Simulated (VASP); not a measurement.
# LuBrO: X-ray absorption with a core hole, part 2 of 3

What does the core hole do to the absorption edge in LuBrO? The cell has space group P4/nmm. The start is a cell from a database of measured crystal structures.

VASP 6.6.1, plane waves and PAW; the level of theory is named at each step.

So far. Step 2 (Supercell without a hole): The data set Lu_3 holds the 4f electrons frozen in the core, so no f bands or f moments appear. These are scalar-relativistic Kohn-Sham levels of the ground state, with no core hole, so they are not binding energies. The PAW data sets were made with PBE, a small mismatch for LDA.

### Step 3. K edge, Wyckoff site O b, full hole

This step: supercell core-hole method, LDA, full hole, 4f electrons in the core; plane waves and PAW (O, Lu_3, Br, O) (VASP 6.6.1).

One core electron is taken from the first atom, which POSCAR lists as a species of its own, and NELECT stays that of the neutral valence shell, so the cell is charged against a background. NBANDS covers the range above the edge. The first density still holds the charge taken from the core, which is what the BRMIX lines of the log report.

Input file INCAR:

```
SYSTEM = LuBrO
PREC = Accurate
ENCUT = 400
EDIFF = 1E-06
NELM = 100
ISMEAR = 0
SIGMA = 0.05
LREAL = Auto
ALGO = Normal
GGA = CA
NBANDS = 360
LWAVE = .FALSE.
LCHARG = .FALSE.
ICORELEVEL = 2
CLNT = 1
CLN = 1
CLL = 0
CLZ = 1
CH_LSPEC = .TRUE.
CH_NEDOS = 1500
CH_SIGMA = 0.5
NELECT = 176
```

Input file POSCAR:

```
LuBrO
1.0
    7.5292000000      0.0000000000      0.0000000000
    0.0000000000      7.5292000000      0.0000000000
    0.0000000000      0.0000000000      8.3540000000
O Lu Br O
1 8 8 7
Direct
    0.0000000000      0.0000000000      0.5000000000
    0.0000000000      0.2500000000      0.3672400000
    0.0000000000      0.7500000000      0.3672400000
    0.5000000000      0.2500000000      0.3672400000
    0.5000000000      0.7500000000      0.3672400000
    0.2500000000      0.0000000000      0.6327600000
    0.2500000000      0.5000000000      0.6327600000
    0.7500000000      0.0000000000      0.6327600000
    0.7500000000      0.5000000000      0.6327600000
    0.2500000000      0.0000000000      0.1718000000
    0.2500000000      0.5000000000      0.1718000000
    0.7500000000      0.0000000000      0.1718000000
    0.7500000000      0.5000000000      0.1718000000
    0.0000000000      0.2500000000      0.8282000000
    0.0000000000      0.7500000000      0.8282000000
    0.5000000000      0.2500000000      0.8282000000
    0.5000000000      0.7500000000      0.8282000000
    0.0000000000      0.5000000000      0.5000000000
    0.5000000000      0.0000000000      0.5000000000
    0.5000000000      0.5000000000      0.5000000000
    0.2500000000      0.2500000000      0.5000000000
    0.2500000000      0.7500000000      0.5000000000
    0.7500000000      0.2500000000      0.5000000000
    0.7500000000      0.7500000000      0.5000000000
```

Input file KPOINTS:

```
Automatic mesh
0
Gamma
2 2 2
0 0 0
```

PAW data sets: O, Lu_3, Br and O (PBE family, release 64).

The run is started by

```bash
$ mpirun -np 8 vasp_std
```

What it wrote:

```text
[banner, memory and clock lines left out]
running    8 mpi-ranks, on    1 nodes
 distrk:  each k-point on    8 cores,    1 groups
 distr:  one band on    1 cores,    8 groups

 POSCAR found type information on POSCAR O LuBrO
 POSCAR found :  4 types and      24 ions
 [... a notice as in an earlier step ...]

 [... a notice as in an earlier step ...]

 LDA part: xc-table for (Slater(with rela. corr.)+CA(PZ))
 , standard interpolation
 POSCAR, INCAR and KPOINTS ok, starting setup
 FFT: planning ... GRIDC
 FFT: planning ... GRID_SOFT
 FFT: planning ... GRID
 WAVECAR not read
 entering main loop
       N       E                     dE             d eps       ncg     rms          rms(c)
DAV:   1     0.172300204001E+04    0.17230E+04   -0.24251E+04  6952   0.444E+02
DAV:   2    -0.190989831610E+02   -0.17421E+04   -0.14003E+04  5552   0.191E+02
DAV:   3    -0.312249111993E+03   -0.29315E+03   -0.26232E+03  5584   0.756E+01
DAV:   4    -0.349462899276E+03   -0.37214E+02   -0.34448E+02  8520   0.360E+01
DAV:   5    -0.351817005861E+03   -0.23541E+01   -0.22967E+01  8576   0.123E+01BRMIX: very serious problems
 the old and the new charge density differ
 old charge density:   177.00000 new  176.00000
    0.752E+01
DAV:   6    -0.322033213957E+03    0.29784E+02   -0.21078E+01  8608   0.159E+01    0.510E+01
DAV:   7    -0.321187402977E+03    0.84581E+00   -0.48970E+00  8200   0.419E+00    0.251E+01
DAV:   8    -0.320877484053E+03    0.30992E+00   -0.65227E-01  7592   0.279E+00    0.151E+00
DAV:   9    -0.320874559382E+03    0.29247E-02   -0.99948E-02  8120   0.120E+00    0.615E-01
DAV:  10    -0.320873032547E+03    0.15268E-02   -0.58922E-03  8200   0.279E-01    0.290E-01
DAV:  11    -0.320872951412E+03    0.81135E-04   -0.86578E-04  8232   0.868E-02    0.984E-02
DAV:  12    -0.320872920776E+03    0.30636E-04   -0.14598E-04  7184   0.394E-02    0.287E-02
DAV:  13    -0.320872914102E+03    0.66742E-05   -0.19345E-05  7808   0.179E-02    0.174E-02
DAV:  14    -0.320872913122E+03    0.98015E-06   -0.59067E-06  5864   0.903E-03
   1 F= -.32087291E+03 E0= -.32087291E+03  d E =-.359181E-12
 Starting Core_Hole_Spec
 Ending Core_Hole_Spec
```

It took 3.9 min on 8 MPI ranks of Intel Xeon Platinum 8259CL at 2.50GHz (Skylake/Cascade Lake), shared host; peak memory 1.6 GiB.

From OUTCAR (step 3):

```text
NELECT = 176

 ion  position               nearest neighbor table
   1  0.000  0.000  0.500-   2 2.18   3 2.18   6 2.18   8 2.18
   2  0.000  0.250  0.367-   1 2.18  18 2.18  21 2.18  23 2.18  13 3.12  10 3.12  11 3.12  12 3.12
                             9 3.47   6 3.47   7 3.47   8 3.47   4 3.76   3 3.76   3 3.76   4 3.76
   3  0.000  0.750  0.367-   1 2.18  18 2.18  22 2.18  24 2.18  13 3.12  10 3.12  11 3.12  12 3.12
                             9 3.47   6 3.47   7 3.47   8 3.47   5 3.76   2 3.76   2 3.76   5 3.76
   4  0.500  0.250  0.367-  19 2.18  20 2.18  21 2.18  23 2.18  10 3.12  11 3.12  12 3.12  13 3.12
                             6 3.47   7 3.47   8 3.47   9 3.47   2 3.76   5 3.76   5 3.76   2 3.76
   5  0.500  0.750  0.367-  19 2.18  20 2.18  22 2.18  24 2.18  10 3.12  11 3.12  12 3.12  13 3.12
                             6 3.47   7 3.47   8 3.47   9 3.47   3 3.76   4 3.76   4 3.76   3 3.76
   6  0.250  0.000  0.633-   1 2.18  19 2.18  21 2.18  22 2.18  17 3.12  14 3.12  15 3.12  16 3.12
                             5 3.47   2 3.47   3 3.47   4 3.47   8 3.76   7 3.76   7 3.76   8 3.76
   7  0.250  0.500  0.633-  18 2.18  20 2.18  21 2.18  22 2.18  14 3.12  15 3.12  16 3.12  17 3.12
                             2 3.47   3 3.47   4 3.47   5 3.47   6 3.76   9 3.76   6 3.76   9 3.76
   8  0.750  0.000  0.633-   1 2.18  19 2.18  23 2.18  24 2.18  17 3.12  14 3.12  15 3.12  16 3.12
                             5 3.47   2 3.47   3 3.47   4 3.47   9 3.76   6 3.76   9 3.76   6 3.76
   9  0.750  0.500  0.633-  18 2.18  20 2.18  23 2.18  24 2.18  14 3.12  15 3.12  16 3.12  17 3.12
                             2 3.47   3 3.47   4 3.47   5 3.47   7 3.76   8 3.76   8 3.76   7 3.76
  10  0.250  0.000  0.172-   2 3.12   3 3.12   4 3.12   5 3.12
  11  0.250  0.500  0.172-   2 3.12   3 3.12   4 3.12   5 3.12
  12  0.750  0.000  0.172-   2 3.12   3 3.12   4 3.12   5 3.12
  13  0.750  0.500  0.172-   2 3.12   3 3.12   4 3.12   5 3.12
  14  0.000  0.250  0.828-   6 3.12   7 3.12   8 3.12   9 3.12
  15  0.000  0.750  0.828-   6 3.12   7 3.12   8 3.12   9 3.12
  16  0.500  0.250  0.828-   6 3.12   7 3.12   8 3.12   9 3.12
  17  0.500  0.750  0.828-   6 3.12   7 3.12   8 3.12   9 3.12
  18  0.000  0.500  0.500-   2 2.18   3 2.18   7 2.18   9 2.18
  19  0.500  0.000  0.500-   4 2.18   5 2.18   6 2.18   8 2.18
  20  0.500  0.500  0.500-   4 2.18   5 2.18   7 2.18   9 2.18
  21  0.250  0.250  0.500-   2 2.18   4 2.18   6 2.18   7 2.18
  22  0.250  0.750  0.500-   3 2.18   5 2.18   6 2.18   7 2.18
  23  0.750  0.250  0.500-   2 2.18   4 2.18   8 2.18   9 2.18
  24  0.750  0.750  0.500-   3 2.18   5 2.18   8 2.18   9 2.18

The static configuration has the point symmetry D_2d.

 Found      6 irreducible k-points:

   k-points           NKPTS =      6   k-points in BZ     NKDIM =      6   number of bands    NBANDS=    360

 the core state eigenenergies are
   1-  1s   -571.0307
   2-  1s -63212.8358  2s -10752.6741  2p  -9456.5646  3s  -2430.9101  3p  -2042.1611
       3d  -1576.1871  4s   -477.7132  4p   -350.1968  4d   -184.0439  4f     -1.8525
       5s    -53.1407
   3-  1s -63212.8358  2s -10752.6741  2p  -9456.5646  3s  -2430.9101  3p  -2042.1611
       3d  -1576.1871  4s   -477.7132  4p   -350.1968  4d   -184.0439  4f     -1.8525
       5s    -53.1407
   4-  1s -63212.1772  2s -10752.0161  2p  -9455.9065  3s  -2430.2551  3p  -2041.5061
       3d  -1575.5316  4s   -477.0630  4p   -349.5471  4d   -183.3949  4f     -1.2084
       5s    -52.5058
   5-  1s -63212.1772  2s -10752.0161  2p  -9455.9065  3s  -2430.2551  3p  -2041.5061
       3d  -1575.5316  4s   -477.0630  4p   -349.5471  4d   -183.3949  4f     -1.2084
       5s    -52.5058
   6-  1s -63212.8358  2s -10752.6741  2p  -9456.5646  3s  -2430.9101  3p  -2042.1611
       3d  -1576.1871  4s   -477.7132  4p   -350.1968  4d   -184.0439  4f     -1.8525
       5s    -53.1407
   7-  1s -63212.1772  2s -10752.0161  2p  -9455.9065  3s  -2430.2551  3p  -2041.5061
       3d  -1575.5316  4s   -477.0630  4p   -349.5471  4d   -183.3949  4f     -1.2084
       5s    -52.5058
   8-  1s -63212.8358  2s -10752.6741  2p  -9456.5646  3s  -2430.9101  3p  -2042.1611
       3d  -1576.1871  4s   -477.7132  4p   -350.1968  4d   -184.0439  4f     -1.8525
       5s    -53.1407
   9-  1s -63212.1772  2s -10752.0161  2p  -9455.9065  3s  -2430.2551  3p  -2041.5061
       3d  -1575.5316  4s   -477.0630  4p   -349.5471  4d   -183.3949  4f     -1.2084
       5s    -52.5058
  10-  1s -13307.3118  2s  -1723.8763  2p  -1519.2636  3s   -229.1894  3p   -164.6086
       3d    -57.8720
  11-  1s -13307.1377  2s  -1723.7027  2p  -1519.0898  3s   -229.0161  3p   -164.4353
       3d    -57.6987
  12-  1s -13307.3118  2s  -1723.8763  2p  -1519.2636  3s   -229.1894  3p   -164.6086
       3d    -57.8720
  13-  1s -13307.1377  2s  -1723.7027  2p  -1519.0898  3s   -229.0161  3p   -164.4353
       3d    -57.6987
  14-  1s -13307.3118  2s  -1723.8763  2p  -1519.2636  3s   -229.1894  3p   -164.6086
       3d    -57.8720
  15-  1s -13307.3118  2s  -1723.8763  2p  -1519.2636  3s   -229.1894  3p   -164.6086
       3d    -57.8720
  16-  1s -13307.1377  2s  -1723.7027  2p  -1519.0898  3s   -229.0161  3p   -164.4353
       3d    -57.6987
[...]
23-  1s   -503.2545
  24-  1s   -503.2545

 E-fermi :   1.2767

 k-point     1 :       0.0000    0.0000    0.0000
  band No.  band energies     occupation
    ...
     84       0.6669      2.00000
     85       0.6689      2.00000
     86       0.9094      2.00000
     87       0.9094      2.00000
     88       1.0369      2.00000
     89       4.9351      0.00000
     90       4.9888      0.00000
     91       5.5858      0.00000
     92       5.5858      0.00000
     93       6.1245      0.00000
    ...

 k-point     2 :       0.5000    0.0000    0.0000
  band No.  band energies     occupation
    ...
     84       0.4209      2.00000
     85       0.6491      2.00000
     86       0.7721      2.00000
     87       0.8014      2.00000
     88       0.9292      2.00000
     89       5.5254      0.00000
     90       5.5398      0.00000
     91       5.6834      0.00000
     92       5.8463      0.00000
     93       5.9374      0.00000
    ...

  Total      -37.2060471    -37.2060471    -30.6806155      0.0000000      0.0000000      0.0000000
  in kB     -125.8728242   -125.8728242   -103.7964529      0.0000000      0.0000000      0.0000000
  external PRESSURE =    -118.5140337 kB  Pullay stress =       0.0000000 kB

 POSITION                                       TOTAL-FORCE (eV/Angst)
 -----------------------------------------------------------------------------------
      0.00000      0.00000      4.17700         0.000000      0.000000      0.000000
      0.00000      1.88230      3.06792         0.000000      2.084127     -0.106286
      0.00000      5.64690      3.06792         0.000000     -2.084127     -0.106286
      3.76460      1.88230      3.06792         0.000000      0.167492      0.714196
      3.76460      5.64690      3.06792         0.000000     -0.167492      0.714196
      1.88230      0.00000      5.28608         2.084127      0.000000      0.106286
      1.88230      3.76460      5.28608         0.167492      0.000000     -0.714196
      5.64690      0.00000      5.28608        -2.084127      0.000000      0.106286
      5.64690      3.76460      5.28608        -0.167492      0.000000     -0.714196
      1.88230      0.00000      1.43522        -0.230614      0.000000      0.482956
      1.88230      3.76460      1.43522        -0.135955      0.000000      0.315327
      5.64690      0.00000      1.43522         0.230614      0.000000      0.482956
      5.64690      3.76460      1.43522         0.135955      0.000000      0.315327
      0.00000      1.88230      6.91878         0.000000     -0.230614     -0.482956
      0.00000      5.64690      6.91878         0.000000      0.230614     -0.482956
      3.76460      1.88230      6.91878         0.000000     -0.135955     -0.315327
      3.76460      5.64690      6.91878         0.000000      0.135955     -0.315327
      0.00000      3.76460      4.17700         0.000000      0.000000     -0.328412
      3.76460      0.00000      4.17700         0.000000      0.000000      0.328412
      3.76460      3.76460      4.17700         0.000000      0.000000      0.000000
      1.88230      1.88230      4.17700        -0.711099     -0.711099      0.000000
      1.88230      5.64690      4.17700        -0.711099      0.711099      0.000000
      5.64690      1.88230      4.17700         0.711099     -0.711099      0.000000
      5.64690      5.64690      4.17700         0.711099      0.711099      0.000000
 -----------------------------------------------------------------------------------
    total drift:                                0.000000     -0.000000      0.000000

  FREE ENERGIE OF THE ION-ELECTRON SYSTEM (eV)
  ---------------------------------------------------
  free  energy   TOTEN  =      -320.8729131219 eV

  energy  without entropy=     -320.8729131219  energy(sigma->0) =     -320.87291312

[... 6 parts as in an earlier step ...]

[... 4 further parts left out ...]
```

Numbers from this step:

```yaml
free_energy_toten: -320.8729 eV
fermi_energy: 1.277 eV
```

Smoothed further by a Gaussian, to a width of roughly 1 to 1.2 eV in all; heights scale with one over the cell volume; the energy axis is the program's own, and the fall at its high end is where NBANDS ends. Table of imaginary dielectric function times 10^5 by photon energy; read off at these points:

```csv
photon energy (eV),xx,zz
514.0,3.9e-4,3.6e-4
515.0,0.0250,0.0370
516.0,0.0382,0.0912
517.0,0.00134,0.00519
518.0,8.4e-5,0.00119
519.0,0.0739,0.202
520.0,2.30,3.79
521.0,5.96,8.00
522.0,8.93,11.4
522.7,12.1,16.2
522.9,12.3,15.7
523.0,12.0,15.2
524.0,4.28,5.65
525.0,3.65,1.93
526.0,4.12,2.41
527.0,4.13,3.12
528.0,5.19,2.50
528.8,7.44,3.28
529.0,7.19,3.50
530.0,6.26,4.61
531.0,5.23,4.28
532.0,3.98,2.42
533.0,3.21,2.13
534.0,2.24,2.57
535.0,3.44,4.52
536.0,3.17,3.62
537.0,4.20,3.46
538.0,3.20,4.20
539.0,1.92,3.05
540.0,1.82,2.29
541.0,2.40,2.31
542.0,3.03,3.76
542.2,3.08,3.92
543.0,2.26,3.79
544.0,1.55,2.75
545.0,1.76,2.65
546.0,3.06,4.00
546.6,3.20,4.66
547.0,3.13,5.05
548.0,2.25,4.09
549.0,2.51,2.60
550.0,2.56,3.24
551.0,2.42,2.25
552.0,0.626,0.466
553.0,0.0230,0.0150
554.0,6.5e-5,4.5e-5
```

The smoothed xx curve reaches a tenth of its top at about 520 eV.

(Continued in part 3 of 3.)

[Lines on the potential files, build, host, timing and source positions are cut from VASP's logs without a mark.]

[Logs are printed without paths, hosts, clocks, repeated set-up lines and the standing remarks that a program may print on its own settings, such as how far it seeks lower states.]

[Hosts, paths, dates, database ids (printed as entryN), source tags and the programs' standing remarks are cut or masked in the printed files.]
